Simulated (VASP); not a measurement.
# PbO: binding between layers

PbO, P4/nmm (no. 129), 4 atoms in the cell. TPSS with TS+SCS; PAW potentials Pb_d, O (PBE set).

## Input

INCAR:
```
PREC = Accurate
ENCUT = 520
EDIFF = 1E-6
ISMEAR = 0
SIGMA = 0.02
LREAL = False
LASPH = True
GGA_COMPAT = False
ALGO = Normal
NELM = 150
ISIF = 2
LWAVE = False
LCHARG = False
METAGGA = TPSS
IVDW = 2
LVDWSCS = True
LMIXTAU = True
KPAR = 4
```

KPOINTS.step1:
```
k-points
0
Gamma
  5 5 5
```

KPOINTS.step4:
```
k-points
0
Gamma
  5 5 4
```

KPOINTS.step10:
```
k-points
0
Gamma
  5 5 3
```

KPOINTS.step11:
```
k-points
0
Gamma
  5 5 2
```

POSCAR.step1:
```
PbO
1.0
    3.9900000000      0.0000000000      0.0000000000
    0.0000000000      3.9900000000      0.0000000000
    0.0000000000      0.0000000000      4.5600000000
Pb O
2 2
Direct
    0.5000000000      0.0000000000      0.7363157890
    0.0000000000      0.5000000000      0.2636842110
    0.5000000000      0.5000000000      0.0000000000
    0.0000000000      0.0000000000      0.0000000000
```

POSCAR.step2:
```
PbO
1.0
    3.9900000000      0.0000000000      0.0000000000
    0.0000000000      3.9900000000      0.0000000000
    0.0000000000      0.0000000000      4.7100000000
Pb O
2 2
Direct
    0.5000000000      0.0000000000      0.7447133760
    0.0000000000      0.5000000000      0.2552866240
    0.5000000000      0.5000000000      0.0000000000
    0.0000000000      0.0000000000      0.0000000000
```

POSCAR.step3:
```
PbO
1.0
    3.9900000000      0.0000000000      0.0000000000
    0.0000000000      3.9900000000      0.0000000000
    0.0000000000      0.0000000000      4.8600000000
Pb O
2 2
Direct
    0.5000000000      0.0000000000      0.7525925930
    0.0000000000      0.5000000000      0.2474074070
    0.5000000000      0.5000000000      0.0000000000
    0.0000000000      0.0000000000      0.0000000000
```

POSCAR.step4:
```
PbO
1.0
    3.9900000000      0.0000000000      0.0000000000
    0.0000000000      3.9900000000      0.0000000000
    0.0000000000      0.0000000000      5.0100000000
Pb O
2 2
Direct
    0.5000000000      0.0000000000      0.7600000000
    0.0000000000      0.5000000000      0.2400000000
    0.5000000000      0.5000000000      0.0000000000
    0.0000000000      0.0000000000      0.0000000000
```

POSCAR.step5:
```
PbO
1.0
    3.9900000000      0.0000000000      0.0000000000
    0.0000000000      3.9900000000      0.0000000000
    0.0000000000      0.0000000000      5.1600000000
Pb O
2 2
Direct
    0.5000000000      0.0000000000      0.7669767440
    0.0000000000      0.5000000000      0.2330232560
    0.5000000000      0.5000000000      0.0000000000
    0.0000000000      0.0000000000      0.0000000000
```

POSCAR.step6:
```
PbO
1.0
    3.9900000000      0.0000000000      0.0000000000
    0.0000000000      3.9900000000      0.0000000000
    0.0000000000      0.0000000000      5.3100000000
Pb O
2 2
Direct
    0.5000000000      0.0000000000      0.7735593220
    0.0000000000      0.5000000000      0.2264406780
    0.5000000000      0.5000000000      0.0000000000
    0.0000000000      0.0000000000      0.0000000000
```

POSCAR.step7:
```
PbO
1.0
    3.9900000000      0.0000000000      0.0000000000
    0.0000000000      3.9900000000      0.0000000000
    0.0000000000      0.0000000000      5.5100000000
Pb O
2 2
Direct
    0.5000000000      0.0000000000      0.7817785840
    0.0000000000      0.5000000000      0.2182214160
    0.5000000000      0.5000000000      0.0000000000
    0.0000000000      0.0000000000      0.0000000000
```

POSCAR.step8:
```
PbO
1.0
    3.9900000000      0.0000000000      0.0000000000
    0.0000000000      3.9900000000      0.0000000000
    0.0000000000      0.0000000000      5.8100000000
Pb O
2 2
Direct
    0.5000000000      0.0000000000      0.7930464720
    0.0000000000      0.5000000000      0.2069535280
    0.5000000000      0.5000000000      0.0000000000
    0.0000000000      0.0000000000      0.0000000000
```

POSCAR.step9:
```
PbO
1.0
    3.9900000000      0.0000000000      0.0000000000
    0.0000000000      3.9900000000      0.0000000000
    0.0000000000      0.0000000000      6.2100000000
Pb O
2 2
Direct
    0.5000000000      0.0000000000      0.8063768120
    0.0000000000      0.5000000000      0.1936231880
    0.5000000000      0.5000000000      0.0000000000
    0.0000000000      0.0000000000      0.0000000000
```

POSCAR.step10:
```
PbO
1.0
    3.9900000000      0.0000000000      0.0000000000
    0.0000000000      3.9900000000      0.0000000000
    0.0000000000      0.0000000000      8.0100000000
Pb O
2 2
Direct
    0.5000000000      0.0000000000      0.8498876400
    0.0000000000      0.5000000000      0.1501123600
    0.5000000000      0.5000000000      0.0000000000
    0.0000000000      0.0000000000      0.0000000000
```

POSCAR.step11:
```
PbO
1.0
    3.9900000000      0.0000000000      0.0000000000
    0.0000000000      3.9900000000      0.0000000000
    0.0000000000      0.0000000000     13.0100000000
Pb O
2 2
Direct
    0.5000000000      0.0000000000      0.9075787860
    0.0000000000      0.5000000000      0.0924212140
    0.5000000000      0.5000000000      0.0000000000
    0.0000000000      0.0000000000      0.0000000000
```

Commands (each step's output is kept before the next begins):
```
cat potpaw_PBE.64/Pb_d/POTCAR potpaw_PBE.64/O/POTCAR > POTCAR
cp KPOINTS.step1 KPOINTS
cp POSCAR.step1 POSCAR
mpirun -np 4 vasp_std > vasp.out
rm WAVECAR CHG
cp POSCAR.step2 POSCAR
mpirun -np 4 vasp_std > vasp.out
rm WAVECAR CHG
cp POSCAR.step3 POSCAR
mpirun -np 4 vasp_std > vasp.out
rm WAVECAR CHG
cp KPOINTS.step4 KPOINTS
cp POSCAR.step4 POSCAR
mpirun -np 4 vasp_std > vasp.out
rm WAVECAR CHG
cp POSCAR.step5 POSCAR
mpirun -np 4 vasp_std > vasp.out
rm WAVECAR CHG
cp POSCAR.step6 POSCAR
mpirun -np 4 vasp_std > vasp.out
rm WAVECAR CHG
cp POSCAR.step7 POSCAR
mpirun -np 4 vasp_std > vasp.out
rm WAVECAR CHG
cp POSCAR.step8 POSCAR
mpirun -np 4 vasp_std > vasp.out
rm WAVECAR CHG
cp POSCAR.step9 POSCAR
mpirun -np 4 vasp_std > vasp.out
rm WAVECAR CHG
cp KPOINTS.step10 KPOINTS
cp POSCAR.step10 POSCAR
mpirun -np 4 vasp_std > vasp.out
rm WAVECAR CHG
cp KPOINTS.step11 KPOINTS
cp POSCAR.step11 POSCAR
mpirun -np 4 vasp_std > vasp.out
```

## Result

- Binding energy, rigid layers (meV/Å²): 38
- Best gap between layers (Å): 2.4

Rigid layers pulled apart:

| Gap (Å) | Energy (meV/Å² a gap) | Dispersion term (eV/cell) |
|---|---|---|
| 2.16 | -35.97 | -1.3727 |
| 2.31 | -37.92 | -1.3453 |
| 2.46 | -38.38 | -1.3120 |
| 2.61 | -37.48 | -1.2714 |
| 2.76 | -35.56 | -1.2247 |
| 2.91 | -32.98 | -1.1753 |
| 3.11 | -29.13 | -1.1113 |
| 3.41 | -23.58 | -1.0276 |
| 3.81 | -17.75 | -0.9451 |
| 5.61 | -7.63 | -0.7960 |
| 10.61 | 0.00 | -0.6760 |

VASP 6.6.1 took 1112 s on 4 cores (Intel Xeon 6975P-C (Granite Rapids)), a shared host.
